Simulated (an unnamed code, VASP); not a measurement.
**HfO2 in two plane-wave programs**

Aim: how closely do two programs agree when they are given the same cell, functional and k mesh? The cell is taken from a series of runs on this material, whose earlier steps may have relaxed, scaled, displaced or heated it; both programs get it as it stands.

Method: plane waves, with VASP 6.6.1 beside it; single point at LDA and single point at LDA, spin-orbit coupling, in the unnamed code.

## 1. The starting structure

It takes space group Fm-3m (No. 225, cubic). Conventional cell: a = 5.115 Å, b = 5.115 Å, c = 5.115 Å, α = 90.00°, β = 90.00°, γ = 90.00°. Hf has 8 O at 2.21 Å nearest. O has 4 Hf at 2.21 Å nearest. Farther neighbours and most contacts between anions are not listed.

## 2. VASP: single point, LDA

With cell and atoms fixed, the geometry can't cause a difference; cores, projectors, grids and the points listed under the comparison can.

Lines of VASP's logs that name or quote its potential files are left out.

Contents of INCAR:

```
SYSTEM = HfO2
PREC = Accurate
ENCUT = 520
EDIFF = 1E-06
NELM = 100
ISMEAR = 0
SIGMA = 0.02
LREAL = .FALSE.
ALGO = Normal
GGA = PW92
NBANDS = 17
LASPH = .TRUE.
LORBIT = 11
LWAVE = .FALSE.
LCHARG = .FALSE.
KPAR = 2
ISIF = 2
```

Contents of POSCAR:

```
HfO2
1.0
    0.0000000000      2.5575000000      2.5575000000
    2.5575000000      0.0000000000      2.5575000000
    2.5575000000      2.5575000000      0.0000000000
Hf O
1 2
Direct
    0.0000000000      0.0000000000      0.0000000000
    0.2500000000      0.2500000000      0.2500000000
    0.7500000000      0.7500000000      0.7500000000
```

Contents of KPOINTS:

```
Automatic mesh
0
Gamma
10 10 10
0 0 0
```

The projector-augmented-wave data sets are Hf_pv and O (LDA family, release 64).

Run with:

```console
$ mpirun -np 2 vasp_std
```

Numbers of over 12 decimals in the logs are rounded to 6 here.

Output:

```text
[banner, memory and clock lines left out]
running    2 mpi-ranks, on    1 nodes
 distrk:  each k-point on    1 cores,    2 groups
 distr:  one band on    1 cores,    1 groups

 POSCAR found type information on POSCAR HfO
 POSCAR found :  2 types and       3 ions
|                                                                             |
|               ----> ADVICE to this user running VASP <----                  |
|                                                                             |
|     You enforced a specific xc type in the INCAR file but a different       |
|     [... a line on the potential file left out ...]
|     I HOPE YOU KNOW WHAT YOU ARE DOING!                                     |
|                                                                             |

 LDA part: xc-table for (Slater(with rela. corr.)+PW92), standard interpolation
 POSCAR, INCAR and KPOINTS ok, starting setup
 FFT: planning ... GRIDC
 FFT: planning ... GRID_SOFT
 FFT: planning ... GRID
 WAVECAR not read
 entering main loop
       N       E                     dE             d eps       ncg     rms          rms(c)
DAV:   1     0.909673792958E+02    0.90967E+02   -0.12701E+04  1598   0.127E+03
DAV:   2    -0.349012676622E+02   -0.12587E+03   -0.12308E+03  2109   0.298E+02
DAV:   3    -0.386226356427E+02   -0.37214E+01   -0.37117E+01  1827   0.470E+01
DAV:   4    -0.386434986333E+02   -0.20863E-01   -0.20860E-01  2101   0.396E+00
DAV:   5    -0.386436390776E+02   -0.14044E-03   -0.14044E-03  1914   0.292E-01    0.467E+01
DAV:   6    -0.331803211534E+02    0.54633E+01   -0.23536E+01  1662   0.334E+01    0.416E+01
DAV:   7    -0.330024453491E+02    0.17788E+00   -0.84845E-01  1819   0.747E+00    0.291E+01
DAV:   8    -0.329451292945E+02    0.57316E-01   -0.35095E-01  1628   0.530E+00    0.884E+00
DAV:   9    -0.329209984545E+02    0.24131E-01   -0.64272E-02  1648   0.221E+00    0.245E+00
DAV:  10    -0.329206956054E+02    0.30285E-03   -0.26692E-03  2040   0.387E-01    0.744E-02
DAV:  11    -0.329206774210E+02    0.18184E-04   -0.14335E-04  1779   0.934E-02    0.750E-02
DAV:  12    -0.329206784340E+02   -0.10130E-05   -0.94282E-06  2100   0.232E-02    0.280E-02
DAV:  13    -0.329206784582E+02   -0.24261E-07   -0.21230E-07   960   0.432E-03
   1 F= -.32920678E+02 E0= -.32920678E+02  d E =-.754876E-28
```

From OUTCAR (step 2):

```text
ion  position               nearest neighbor table
   1  0.000  0.000  0.000-   3 2.21   3 2.21   3 2.21   2 2.21   3 2.21   2 2.21   2 2.21   2 2.21

  LATTYP: Found a face centered cubic cell.
 ALAT       =     5.1150000000

 Subroutine GETGRP returns: Found 48 space group operations
 (whereof 48 operations were pure point group operations)

The static configuration has the point symmetry O_h .

 Found     47 irreducible k-points:

   k-points           NKPTS =     47   k-points in BZ     NKDIM =     47   number of bands    NBANDS=     17

   dimension x,y,z NGX =    28 NGY =   28 NGZ =   28
   dimension x,y,z NGXF=    56 NGYF=   56 NGZF=   56

   ENCUT  =  520.0 eV  38.22 Ry    6.18 a.u.   6.72  6.72  6.72*2*pi/ulx,y,z

   NELECT =      22.0000    total number of electrons

 k-points in reciprocal lattice and weights: Automatic mesh
   0.00000000  0.00000000  0.00000000       0.001
   0.10000000  0.00000000  0.00000000       0.008
   0.20000000  0.00000000  0.00000000       0.008
   0.30000000  0.00000000  0.00000000       0.008
   0.40000000  0.00000000  0.00000000       0.008
   0.50000000  0.00000000  0.00000000       0.004
   0.10000000  0.10000000  0.00000000       0.006
   0.20000000  0.10000000  0.00000000       0.024
   0.30000000  0.10000000  0.00000000       0.024
[...]
-0.30000000  0.40000000  0.20000000       0.024
  -0.30000000  0.50000000  0.20000000       0.012

 average (electrostatic) potential at core
       1 -38.1107       2 -70.8670       3 -70.8670

 E-fermi :   3.9679

 k-point     1 :       0.0000    0.0000    0.0000
  band No.  band energies     occupation
    ...
      7      -1.4231      2.00000
      8      -1.4231      2.00000
      9       3.2212      2.00000
     10       3.2212      2.00000
     11       3.2212      2.00000
     12       7.4431      0.00000
     13       7.4431      0.00000
     14       9.3056      0.00000
     15      13.8548      0.00000
     16      13.8548      0.00000
    ...

 k-point     2 :       0.1000    0.0000    0.0000
  band No.  band energies     occupation
    ...
      7      -1.3277      2.00000
      8      -1.1575      2.00000
      9       2.9123      2.00000
     10       3.0297      2.00000
     11       3.0297      2.00000
     12       7.6374      0.00000
     13       7.6374      0.00000
     14       9.7202      0.00000
     15      13.3892      0.00000
     16      13.6830      0.00000
    ...

 k-point     3 :       0.2000    0.0000    0.0000
  band No.  band energies     occupation
    ...
      7      -1.0730      2.00000
      8      -0.4791      2.00000
      9       2.2267      2.00000
     10       2.6219      2.00000
     11       2.6219      2.00000
     12       8.0092      0.00000
     13       8.0092      0.00000
     14      10.4622      0.00000
     15      12.6590      0.00000
     16      13.3155      0.00000
    ...

  Total       -4.0817422     -4.0817422     -4.0817422     -0.0000000      0.0000000      0.0000000
  in kB     -195.4696050   -195.4696050   -195.4696050     -0.0000000      0.0000000      0.0000000
  external PRESSURE =    -195.4696050 kB  Pullay stress =       0.0000000 kB

  energy-cutoff  :      520.00
  volume of cell :       33.46
      direct lattice vectors                 reciprocal lattice vectors
     0.000000000  2.557500000  2.557500000    -0.195503421  0.195503421  0.195503421
     2.557500000  0.000000000  2.557500000     0.195503421 -0.195503421  0.195503421
     2.557500000  2.557500000  0.000000000     0.195503421  0.195503421 -0.195503421

 POSITION                                       TOTAL-FORCE (eV/Angst)
 -----------------------------------------------------------------------------------
      0.00000      0.00000      0.00000        -0.000000     -0.000000     -0.000000
      1.27875      1.27875      1.27875        -0.000000     -0.000000     -0.000000
      3.83625      3.83625      3.83625         0.000000      0.000000      0.000000
 -----------------------------------------------------------------------------------
    total drift:                                0.000000      0.000000      0.000000

  FREE ENERGIE OF THE ION-ELECTRON SYSTEM (eV)
  ---------------------------------------------------
  free  energy   TOTEN  =       -32.9206784582 eV

  energy  without entropy=      -32.9206784582  energy(sigma->0) =      -32.92067846

 total charge
# of ion       s       p       d       tot
------------------------------------------
    1        0.290   6.553   1.352   8.196
    2        1.548   3.512   0.000   5.060
    3        1.548   3.512   0.000   5.060
--------------------------------------------------
tot          3.386  13.578   1.352  18.317

[... 3 further parts left out ...]
```

Harder data sets than Hf_pv exist (the GW ones), and pressures, volumes and forces can shift noticeably with them.

## 3. The unnamed code: single point, LDA

The unnamed code runs on its default PAW (the set named soft_2) files.

The same cell, functional (in two slightly different forms), mesh and smearing now go to the unnamed code, which takes its cutoff from its data sets.

Contents of input.yaml:

```yaml
crystal:
  lattice:
    - [0.0, 2.5575, 2.5575]
    - [2.5575, 0.0, 2.5575]
    - [2.5575, 2.5575, 0.0]
  atoms:
    - { symbol: Hf, position: [0.0, 0.0, 0.0] }
    - { symbol: O, position: [0.25, 0.25, 0.25] }
    - { symbol: O, position: [0.75, 0.75, 0.75] }
hamiltonian:
  xc: lda
  pseudopotentials: { kind: paw }
kpoints:
  mp_grid: { grid: [10, 10, 10] }
scf:
  occupations: { method: gaussian, width: 0.02 }
  n_extra_bands: 4
output:
  forces: true
  stress: true
  eigenvalues: true
```

Run with:

```console
$ dft run input.yaml --threads 2 --pin off --max-ram 4608MiB --backend cpu --events-out ev --progress --plain --runs-dir out
```

Output:

```text
scf.n_extra_bands = 4 over 19 filled bands (N_el = 38.0): the run solves 23 bands
Engine: dft, x86_64-unknown-linux-gnu
Pseudopotentials: kind: paw
Pseudopotential: Hf, paw, valence charge 26, recommended cutoff 420 eV (normal), Hf.paw
Pseudopotential: O, paw, valence charge 6, recommended cutoff 420 eV (normal), O.paw
Functional definition: SPW92
  exchange = slater_x
  correlation = pw_c
Crystal: 3 atoms, lattice volume = 33.456 Å³
Basis set: ecut = 420 eV, 645 PW (Γ)
Bands: 23, of which v1, the nominal top of the filled ones, is band 19 counted from 1 (18 counted from 0)
Symmetry: 48 space group operations
Space group: Fm-3m (ITA 225), of the structure as read, at distance tolerance 3.2e-5 Å
k-points: 47 of 1000
Non-local potential: Hf, projectors of the file, l = 0: 3, l = 1: 2, l = 2: 2, l = 3: 3
Non-local potential: O, projectors of the file, l = 0: 2, l = 1: 2, l = 2: 1
PAW form: soft (Blöchl's): semilocal exchange-correlation on the pseudo side does not see the compensation charge
PAW frozen core: Hf, regenerated for the run's functional, and the local potential with it (the file was generated under x = pbe(κ = 0.804, μ = 0.219515), c = pbe(β = 0.066725))
PAW frozen core: O, regenerated for the run's functional, and the local potential with it (the file was generated under x = pbe(κ = 0.804, μ = 0.219515), c = pbe(β = 0.066725))
PAW one-centre angular grid: Hf, 590 points (default); XC on 64 Gauss nodes
PAW one-centre angular grid: O, 110 points (default); XC on 64 Gauss nodes
Initial density: superposition of atomic densities (neutral atoms: chi_scale 0, normalization atom), corrected by the library's trained network
Initial wavefunctions: pseudopotential atomic-orbital guess
Functional: x = slater, c = lda
SCF iter   1: F=—  HF=-16592.892580 eV  |F-HF|=—  |Δ(HF+E_count)|=         —  Δρ=1.87e-2  dr2=1.05e-1  ethr=1.77e-3  ⟨swp⟩=5.0  Hψ=4024  notcnv=0
preconditioner: auto → none  [insulator: Δε(μ)=3.268 eV  Ē_g=17.938 eV  σ=0.020 eV  W_gap=1.00  n_scr=14 (ndim 8)  ℏωp=38.5 eV  f_vac=0.066  D(μ)=0.00/eV (n_scr^D=0)  ε∞_Penn≈5.6]
SCF iter   2: F=—  HF=-16592.879849 eV  |F-HF|=—  |Δ(HF+E_count)|=   1.27e-2  Δρ=1.40e-2  dr2=4.93e-2  ethr=2.77e-4  ⟨swp⟩=2.0  Hψ=2341  notcnv=0
SCF iter   3: F=—  HF=-16592.866297 eV  |F-HF|=—  |Δ(HF+E_count)|=   1.36e-2  Δρ=2.36e-3  dr2=6.90e-4  ethr=1.30e-4  ⟨swp⟩=2.0  Hψ=1905  notcnv=0
SCF iter   4: F=—  HF=-16592.866114 eV  |F-HF|=—  |Δ(HF+E_count)|=   1.83e-4  Δρ=4.63e-4  dr2=2.61e-5  ethr=1.81e-6  ⟨swp⟩=2.8  Hψ=2120  notcnv=0
SCF iter   5: F=—  HF=-16592.866083 eV  |F-HF|=—  |Δ(HF+E_count)|=   3.04e-5  Δρ=1.16e-4  dr2=2.22e-6  ethr=6.86e-8  ⟨swp⟩=2.0  Hψ=1803  notcnv=0
SCF iter   6: F=—  HF=-16592.866083 eV  |F-HF|=—  |Δ(HF+E_count)|=   3.79e-7  Δρ=3.07e-5  dr2=3.14e-7  ethr=5.85e-9  ⟨swp⟩=2.0  Hψ=1963  notcnv=0
SCF iter   7: F=-16592.866083 eV  HF=-16592.866083 eV  |F-HF|=4.16e-9  |Δ(HF+E_count)|=   1.40e-7  Δρ=5.40e-6  dr2=6.72e-9  ethr=2.63e-10  ⟨swp⟩=4.4  Hψ=4013  notcnv=0
SCF 1 converged in 7 iterations: F = -16592.866083 eV  dr2 = 6.72e-9
  greatest PAW one-centre occupation: 0.999 electrons in one spin orbital (limit 2), on the Hf atom at site 0 (counted from 0), in its partial waves of l = 3
SCF converged after 7 iterations
Free energy (F): -16592.866083 eV
Harris-Foulkes:  -16592.866083 eV  (|F-HF|=4.16e-9)
Internal energy: -16592.866083 eV  (E = F + TS)
E sigma→0 (E₀):  -16592.866083 eV
Fermi energy:    16.873451 eV
--- Per-component energies (eV) ---
  E_band       = 17.734113
  E_kinetic    = 766.608782
  E_local      = -5825.096123  (includes V_loc(G=0)·N_el)
  E_nonlocal   = -1132.343868
  E_hartree    = 2657.129230
  E_xc         = -441.573207
  E_vxc        = -451.876772  (∫ρ·V_xc dr)
  E_paw        = -6978.139867  (= ΣΔE_a)
  E_vpaw       = 1346.173391  (= ΣTr[D̂ρ^β])
  E_aug_tail   = 0.005043  (compensation charges beyond the density's cutoff)
  E_ewald      = -5642.107159
  E_core_change = 2.651086  (= ΣΔE_core)
  E_smearing   = -0.000000  (= −TS)
  E_closure    = -0.000000  (closes the sum)
  Σ components = -16592.866083   (vs F -16592.866083, Δ=0.00e0)
--- Forces (eV/Å), atoms counted from 1 ---
  atom   1  Hf    -0.00000000     0.00000000     0.00000000
  atom   2  O      0.00000000    -0.00000000    -0.00000000
  atom   3  O     -0.00000000     0.00000000    -0.00000000
  max |Σ_I F_I| component: 2.31e-18 eV/Å
--- Stress (GPa, compression-positive) ---
      -16.546488       0.000000       0.000000
        0.000000     -16.546488       0.000000
       -0.000000       0.000000     -16.546488
  P = ⅓ Tr σ = -16.5465 GPa (-165.465 kbar)
--- Band table (eV; the first three rows and the last of 47) ---
  k-point 0: bands = [... 15 lower, 9.8335, 14.5082, 14.5082, 14.5082, 18.7493, 18.7493, 20.5270, 25.1617]
  k-point 1: bands = [... 15 lower, 10.1075, 14.1970, 14.3159, 14.3159, 18.9424, 18.9424, 20.9423, 24.6930]
  k-point 2: bands = [... 15 lower, 10.8023, 13.5015, 13.9048, 13.9048, 19.3116, 19.3116, 21.6954, 23.9522]
  k-point 46: bands = [... 15 lower, 12.2770, 12.8561, 13.6834, 14.9388, 19.4940, 20.0803, 21.7335, 22.1314]
```

Wall time 0.73 s (2 threads of Intel Xeon 6975P-C (Granite Rapids), shared host); peak memory 0.37 GiB.

The run ends at a pressure of -16.55 GPa.

## 4. Differences

Known differences besides the potentials themselves: the data sets hold 38 valence electrons in the unnamed code (default PAW (the set named soft_2) files) and 22 in VASP; the cutoff is 420 eV in the unnamed code and 520 eV in VASP; VASP's log shows a relativistic correction to its local exchange, the unnamed code's none. Total energies have different zeros and are not compared.

The two programs side by side:

```
                                        quantity  unnamed   VASP  difference
                                  pressure (GPa)  -16.55  -19.55       +3.00
pressure without the unnamed code's Pulay correction (GPa)  -17.68  -19.55       +1.87
                          gap on the k mesh (eV)   3.505   3.527      -0.022
```

A gap on the mesh is an upper bound, since the band edges may lie between its points; neither run holds spin-orbit coupling, which can move the band edges of a compound of Hf. The unnamed code's pressure holds a Pulay correction of 1.13 GPa; VASP's holds none.

## 5. Further runs

Further runs change the set-up of one program: the unnamed code's method, potentials or start, or VASP's data sets, cutoff or form of LDA. The table gives the unnamed code less VASP for each quantity, since a change that brings one quantity closer may part another.

| run | pressure (GPa) | gap on the k mesh (eV) | pressure without the unnamed code's Pulay correction (GPa) |
| --- | --- | --- | --- |
| as above | 3.0 | -0.022 | 1.9 |
| VASP with GGA = CA, the Perdew-Zunger form of LDA | 2.8 | -0.019 | 1.6 |
| VASP with the data sets Hf_sv_GW and O_GW, a cutoff of 670 eV and GGA = CA, the Perdew-Zunger form of LDA | 0.65 | -0.0059 | -0.49 |
| VASP with the data sets Hf_pv and O_h, a cutoff of 1230 eV and GGA = CA, the Perdew-Zunger form of LDA | 3.0 | -0.023 | 1.9 |

## 6. The unnamed code: single point, LDA, spin-orbit coupling

A single point gives forces, pressure and levels at one fixed geometry, so differences don't come from the geometry; what else differs is listed under the comparison.

The cell is taken from a series of runs on this material, whose earlier steps may have relaxed, scaled, displaced or heated it; both programs get it as it stands.

input.yaml, the sections that differ from step 3:

```yaml
hamiltonian:
  xc: lda
  pseudopotentials: { kind: paw_fr }
magnetization:
  noncollinear: true
  spin_orbit: true
scf:
  occupations: { method: gaussian, width: 0.02 }
  n_extra_bands: 8
# crystal, kpoints, output: as in step 3
```

Output:

```text
[...]
non-collinear run that drives no moment, with spin-orbit: no starting moment large enough to seed its density (crystal.atoms[].spin), no starting occupations that ask for one, no magnetisation constraint and no magnetic field, so the semilocal B_xc is pinned to zero
Crystal: 3 atoms, lattice volume = 33.456 Å³
Basis set: ecut = 420 eV, 645 PW (Γ)
[...]
k-point 1: bands = [... 34 lower, 14.3032, 14.3032, 14.3650, 14.3650, 18.9334, 18.9334, 18.9602, 18.9602, ... 4 higher]
  k-point 2: bands = [... 34 lower, 13.8534, 13.8534, 13.9626, 13.9626, 19.2612, 19.2612, 19.3589, 19.3589, ... 4 higher]
  k-point 46: bands = [... 34 lower, 13.6840, 13.6840, 14.9395, 14.9395, 19.4828, 19.4828, 20.0472, 20.0472, ... 4 higher]
[key lines of the parts left out:]
SCF converged after 8 iterations
Magnetization: |M| = 0.0000 μB,  M = (+0.0000, +0.0000, +0.0000) μB
Free energy (F): -16610.654418 eV
Fermi energy:    16.876156 eV
P = ⅓ Tr σ = -16.7454 GPa (-167.454 kbar)
```

Run time: 3.5 s. Hardware: 2 threads of Intel Xeon 6975P-C (Granite Rapids), shared host; peak memory 0.54 GiB.

The run ends at a pressure of -16.75 GPa.

[end of part 1 of 2]

[Lines on the potential files, build, host, timing and source positions are cut from VASP's logs without a mark.]

[Logs are printed without paths, hosts, clocks, repeated set-up lines and the standing remarks that a program may print on its own settings, such as how far it seeks lower states.]

[Hosts, paths, dates, database ids (printed as entryN), source tags and the programs' standing remarks are cut or masked in the printed files.]
